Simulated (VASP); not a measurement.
# YbSn (P4/mmm) in VASP: single point with LDA

Aim: the single point of YbSn with LDA.

All numbers are computed with VASP 6.6.1; they aren't measurements. Logs are shortened: lines on timing, memory, paths and dates and some standing lists are left out, and cuts for length are marked.

## Step 1: The cell of the first run

It takes space group P4/mmm (No. 123, tetragonal). The conventional cell has a = 3.314 Å, b = 3.314 Å, c = 4.434 Å, α = 90.00°, β = 90.00°, γ = 90.00°. Within 4.2 Å of Yb (site symmetry 4/mmm) lie 8 Sn at 3.23 Å and 4 Yb at 3.31 Å. Sn (site symmetry 4/mmm) has 8 Yb at 3.23 Å and 4 Sn at 3.31 Å within 4.2 Å.

## Step 2: Single point, LDA

INCAR reads:

```
PREC     = Accurate       # precision mode
ENCUT    = 600            # plane-wave cutoff, eV
EDIFF    = 1E-6           # SCF threshold, eV
ISMEAR   = 1              # smearing method
SIGMA    = 0.1            # smearing width, eV
LREAL    = False          # projectors in reciprocal space
LASPH    = True           # aspherical terms in the spheres
NELM     = 200            # most SCF steps
ALGO     = Normal         # electronic algorithm
ISIF     = 2              # what is computed and relaxed
LWAVE    = False          # write WAVECAR
LCHARG   = True           # write CHGCAR
GGA      = CA             # functional
LELF     = True           # ELF
LVHAR    = True         
NBANDS   = 26             # bands
GGA_COMPAT= False        
LMAXMIX  = 6              # l up to which the mixer works
```

KPOINTS reads:

```
regular mesh
0
Gamma
  6 6 5
```

POSCAR reads:

```
YbSn
1.0
    3.3144578910      0.0000000000      0.0000000000
    0.0000000000      3.3144578910      0.0000000000
    0.0000000000      0.0000000000      4.4342232273
Yb Sn
1 1
Direct
    0.5000000000      0.5000000000      0.5000000000
    0.0000000000      0.0000000000      0.0000000000
```

Potentials or basis: VASP PAW PBE potentials, release 64 (Yb, Sn_d).

Command:

```
$ cat potpaw_PBE.64/Yb/POTCAR potpaw_PBE.64/Sn_d/POTCAR > POTCAR
$ mpirun -np 1 vasp_std > vasp.out
```

OUTCAR:

```text
PREC = Accurate
   ENCUT = 600
   EDIFF = 1E-6
   ISMEAR = 1
   LREAL = False
   LASPH = True
   NELM = 200
   ISIF = 2
   GGA = CA

 ion  position               nearest neighbor table
   1  0.500  0.500  0.500-   2 3.23   2 3.23   2 3.23   2 3.23   2 3.23   2 3.23   2 3.23   2 3.23

   2  0.000  0.000  0.000-   1 3.23   1 3.23   1 3.23   1 3.23   1 3.23   1 3.23   1 3.23   1 3.23

  LATTYP: Found a simple tetragonal cell.
 ALAT       =     3.3144578910
 C/A-ratio  =     1.3378426799

  Lattice vectors:

 A1 = (   3.3144578910,   0.0000000000,   0.0000000000)
 A2 = (   0.0000000000,   3.3144578910,   0.0000000000)
 A3 = (   0.0000000000,   0.0000000000,   4.4342232273)

Analysis of symmetry for initial positions (statically):
=====================================================================
 Subroutine PRICEL returns:
 Original cell was already a primitive cell.

 Routine SETGRP: Setting up the symmetry group for a
 simple tetragonal supercell.

 Subroutine GETGRP returns: Found 16 space group operations
 (whereof 16 operations were pure point group operations)
 out of a pool of 16 trial point group operations.

The static configuration has the point symmetry D_4h.

Analysis of symmetry for dynamics (positions and initial velocities):
=====================================================================
 Subroutine PRICEL returns:
 Original cell was already a primitive cell.

 Routine SETGRP: Setting up the symmetry group for a
 simple tetragonal supercell.

 Subroutine GETGRP returns: Found 16 space group operations
 (whereof 16 operations were pure point group operations)
 out of a pool of 16 trial point group operations.

The dynamic configuration has the point symmetry D_4h.

 Subroutine INISYM returns: Found 16 space group operations
 (whereof 16 operations are pure point group operations),
 and found     1 'primitive' translations

----------------------------------------------------------------------------------------

                                     Primitive cell

  volume of cell :      48.7127

  direct lattice vectors                    reciprocal lattice vectors
     3.314457891  0.000000000  0.000000000     0.301708464  0.000000000  0.000000000
     0.000000000  3.314457891  0.000000000     0.000000000  0.301708464  0.000000000
     0.000000000  0.000000000  4.434223227     0.000000000  0.000000000  0.225518642

  length of vectors
     3.314457891  3.314457891  4.434223227     0.301708464  0.301708464  0.225518642

  position of ions in fractional coordinates (direct lattice)
     0.500000000  0.500000000  0.500000000
     0.000000000  0.000000000  0.000000000

  ion indices of the primitive-cell ions
   primitive index   ion index
                 1           1
                 2           2

----------------------------------------------------------------------------------------

 KPOINTS: regular mesh

Automatic generation of k-mesh.
 Grid dimensions read from file:
 generate k-points for:    6    6    5

 Generating k-lattice:

  Cartesian coordinates                     Fractional coordinates (reciprocal lattice)
     0.050284744  0.000000000  0.000000000     0.166666667  0.000000000  0.000000000
     0.000000000  0.050284744  0.000000000     0.000000000  0.166666667  0.000000000
     0.000000000  0.000000000  0.045103728     0.000000000  0.000000000  0.200000000

  Length of vectors
     0.050284744  0.050284744  0.045103728

  Shift w.r.t. Gamma in fractional coordinates (k-lattice)
     0.000000000  0.000000000  0.000000000

 Subroutine IBZKPT returns following result:
 ===========================================

 Found     30 irreducible k-points:

 Following reciprocal coordinates:
            Coordinates               Weight
  0.000000  0.000000  0.000000      1.000000
  0.166667  0.000000  0.000000      4.000000
  0.333333  0.000000  0.000000      4.000000
  0.500000  0.000000  0.000000      2.000000
  0.166667  0.166667  0.000000      4.000000
  0.333333  0.166667  0.000000      8.000000
[... 16 lines left out ...]
  0.333333  0.000000  0.400000      8.000000
  0.500000  0.000000  0.400000      4.000000
 [... further k-points ...]
   k-points           NKPTS =     30   k-points in BZ     NKDIM =     30   number of bands    NBANDS=     26
   number of dos      NEDOS =    301   number of ions     NIONS =      2
   total plane-waves  NPLWV =  28224
   dimension x,y,z NGX =    28 NGY =   28 NGZ =   36
   dimension x,y,z NGXF=    56 NGYF=   56 NGZF=   72
   ions per type =               1   1
   NGX,Y,Z   is equivalent  to a cutoff of  14.04, 14.04, 13.50 a.u.
   NGXF,Y,Z  is equivalent  to a cutoff of  28.09, 28.09, 26.99 a.u.
 SYSTEM =  unknown system
   PREC   = accura    normal or accurate (medium, high low for compatibility)
   ISTART =      0    job   : 0-new  1-cont  2-samecut
   ICHARG =      2    charge: 1-file 2-atom 10-const
   ISPIN  =      1    spin polarized calculation?
   LNONCOLLINEAR =      F non collinear calculations
   LSORBIT =      F    spin-orbit coupling
   LASPH  =      T    aspherical Exc in radial PAW
   ENCUT  =  600.0 eV  44.10 Ry    6.64 a.u.   6.62  6.62  8.86*2*pi/ulx,y,z
   NELM   =    200;   NELMIN=  2; NELMDL= -5     # of ELM steps
   EDIFF  = 0.1E-05   stopping-criterion for ELM
   LREAL  =      F    real-space projection
   EDIFFG = 0.1E-04   stopping-criterion for IOM
   NSW    =      0    number of steps for IOM
   IBRION =     -1    ionic relax: 0-MD 1-quasi-New 2-CG
   NFREE  =      0    steps in history (QN), initial steepest desc. (CG)
   ISIF   =      2    stress and relaxation
   ISYM   =      2    0-nonsym 1-usesym 2-fastsym
   POTIM  = 0.5000    time-step for ionic-motion
   TEBEG  =    0.0;   TEEND  =   0.0 temperature during run
   PSTRESS=    0.0 pullay stress
   NELECT =      38.0000    total number of electrons
   NUPDOWN=      -1.0000    fix difference up-down
   EMIN   =  10.00;   EMAX   =-10.00  energy-range for DOS
   EFERMI =   0.00;   METHOD = LEGACY
   ISMEAR =     1;   SIGMA  =   0.10  broadening in eV -4-tet -1-fermi 0-gaus
   EFERMI_NEDOS =   21; number of points for ismear=-14 and -15
   IALGO  =     38    algorithm
   IMIX   =      4    mixing-type and parameters
     AMIX     =   0.40;   BMIX     =  1.00
     AMIX_MAG =   1.60;   BMIX_MAG =  1.00
  volume/ion in A,a.u.               =      24.36       164.36
  Fermi-wavevector in a.u.,A,eV,Ry     =   1.507030  2.847873 30.900720  2.271139
  Thomas-Fermi vector in A             =   2.617670
   LORBIT       =      0    0 simple, 1 ext, 2 COOP (PROOUT), +10 PAW based schemes
   GGA     = CA    functional components
   LHFCALC =     F    Hartree Fock is set to
   AEXX    =    0.0000 exact exchange contribution
   IVDW    =     0    specifies the selected vdW correction
   LEPSILON=     F    determine dielectric tensor
   LRPA    =     F    only Hartree local field effects (RPA)
 non-spin polarized calculation
 Methfessel and Paxton  Order N= 1 SIGMA  =   0.10
  energy-cutoff  :      600.00
  volume of cell :       48.71
 maximum number of plane-waves:      1650
 NGX is ok and might be reduce to    28
   NGX = 13   NGY = 13   NGZ = 17

 number of electron      38.0000003 magnetization

 Free energy of the ion-electron system (eV)
  ---------------------------------------------------
  ext. energy  EPLUGINS =         0.00000000
  ---------------------------------------------------
  free energy    TOTEN  =       -10.13412764 eV

  energy without entropy =      -10.13223218  energy(sigma->0) =      -10.13349582

 E-fermi :   5.9449     XC(G=0): -11.3956

 val. band max:        5.9427946893   @ k =   0.3333   0.3333   0.4000
 cond. band min:       5.9729823061   @ k =   0.3333   0.3333   0.0000
 fundamental gap:      0.0301876168
 Fermi energy:         5.9448588997

 k-point     1 :       0.0000    0.0000    0.0000
  band No.  band energies     occupation
      1     -45.3908      2.00000
      2     -17.9563      2.00000
      3     -17.7070      2.00000
      4     -17.7070      2.00000
      5     -15.2339      2.00000
      6     -15.0533      2.00000
[... 18 lines left out ...]
     25      11.6288      0.00000
     26      12.7624      0.00000

 k-point     2 :       0.1667    0.0000    0.0000
  band No.  band energies     occupation
      1     -45.3842      2.00000
      2     -17.9450      2.00000
      3     -17.8552      2.00000
      4     -17.6959      2.00000
      5     -15.2028      2.00000
      6     -15.0641      2.00000
[... 18 lines left out ...]
     25      12.7380      0.00000
     26      12.9860      0.00000

 k-point     3 :       0.3333    0.0000    0.0000
  band No.  band energies     occupation
      1     -45.3709      2.00000
      2     -18.1380      2.00000
      3     -17.9227      2.00000
      4     -17.6734      2.00000
      5     -15.1570      2.00000
      6     -15.0869      2.00000
[... 18 lines left out ...]
     25      13.5334      0.00000
     26      13.5954      0.00000

 k-point     4 :       0.5000    0.0000    0.0000
  band No.  band energies     occupation
      1     -45.3643      2.00000
      2     -18.2733      2.00000
      3     -17.9116      2.00000
      4     -17.6622      2.00000
      5     -15.1415      2.00000
      6     -15.0982      2.00000
[... 18 lines left out ...]
     25      13.7458      0.00000
     26      14.5940      0.00000
[... 496 lines left out ...]
      1     -45.3838      2.00000
      2     -17.9860      2.00000
      3     -17.8552      2.00000
      4     -17.6995      2.00000
      5     -15.2028      2.00000
      6     -15.0662      2.00000
[... 18 lines left out ...]
     25      14.1880      0.00000
     26      14.4577      0.00000

 k-point    23 :       0.3333    0.0000    0.4000
  band No.  band energies     occupation
      1     -45.3706      2.00000
      2     -18.1267      2.00000
      3     -17.9429      2.00000
      4     -17.6698      2.00000
      5     -15.1562      2.00000
      6     -15.0938      2.00000
[... 18 lines left out ...]
     25      13.3118      0.00000
     26      13.5521      0.00000

 k-point    24 :       0.5000    0.0000    0.4000
  band No.  band energies     occupation
      1     -45.3640      2.00000
      2     -18.2572      2.00000
      3     -17.9214      2.00000
      4     -17.6549      2.00000
      5     -15.1401      2.00000
      6     -15.1074      2.00000
[... 18 lines left out ...]
     25      12.3184      0.00000
     26      14.8032      0.00000

 [... further k-points ...]

------------------------ aborting loop because EDIFF is reached ----------------------------------------

  FORCE on cell =-STRESS in cart. coord.  units (eV):
  Direction    XX          YY          ZZ          XY          YZ          ZX
  --------------------------------------------------------------------------------------
  -------------------------------------------------------------------------------------
  Total        0.1068860      0.1068860      0.0772477      0.0000000      0.0000000     -0.0000000
  in kB        3.5155148      3.5155148      2.5407027      0.0000000      0.0000000     -0.0000000
  external PRESSURE =       3.1905774 kB  Pullay stress =       0.0000000 kB

 VOLUME and BASIS-vectors are now :
 -----------------------------------------------------------------------------
  energy-cutoff  :      600.00
  volume of cell :       48.71
      direct lattice vectors                 reciprocal lattice vectors
     3.314457891  0.000000000  0.000000000     0.301708464  0.000000000  0.000000000
     0.000000000  3.314457891  0.000000000     0.000000000  0.301708464  0.000000000
     0.000000000  0.000000000  4.434223227     0.000000000  0.000000000  0.225518642

 POSITION                                       TOTAL-FORCE (eV/Angst)
 -----------------------------------------------------------------------------------
      1.65723      1.65723      2.21711         0.000000      0.000000      0.000000
      0.00000      0.00000      0.00000         0.000000      0.000000      0.000000
 -----------------------------------------------------------------------------------
    total drift:                                0.000000      0.000000      0.000000

  FREE ENERGIE OF THE ION-ELECTRON SYSTEM (eV)
  ---------------------------------------------------
  free  energy   TOTEN  =       -10.1341276401 eV

  energy  without entropy=      -10.1322321802  energy(sigma->0) =      -10.13349582
```

It took 2 min on 1 thread of Intel Xeon 8481C, shared host; peak memory 0.2 GiB.

Results:

| Property | Result |
| --- | --- |
| Free energy | -10.1341 eV |
| Pressure | 0.3 GPa |
| Band gap on the k mesh | zero (bands 19 and 20 overlap by 0.97 eV) |

Caveat: the PAW data sets were made with another functional, which shifts forces and pressure a little; spin-orbit coupling is left out, which moves the levels of the heavy elements. Spin polarisation is off, so any magnetic state and its effect on volume and gap are missing.

The gap in the log of VASP goes by the Fermi energy; the results here count the filled bands.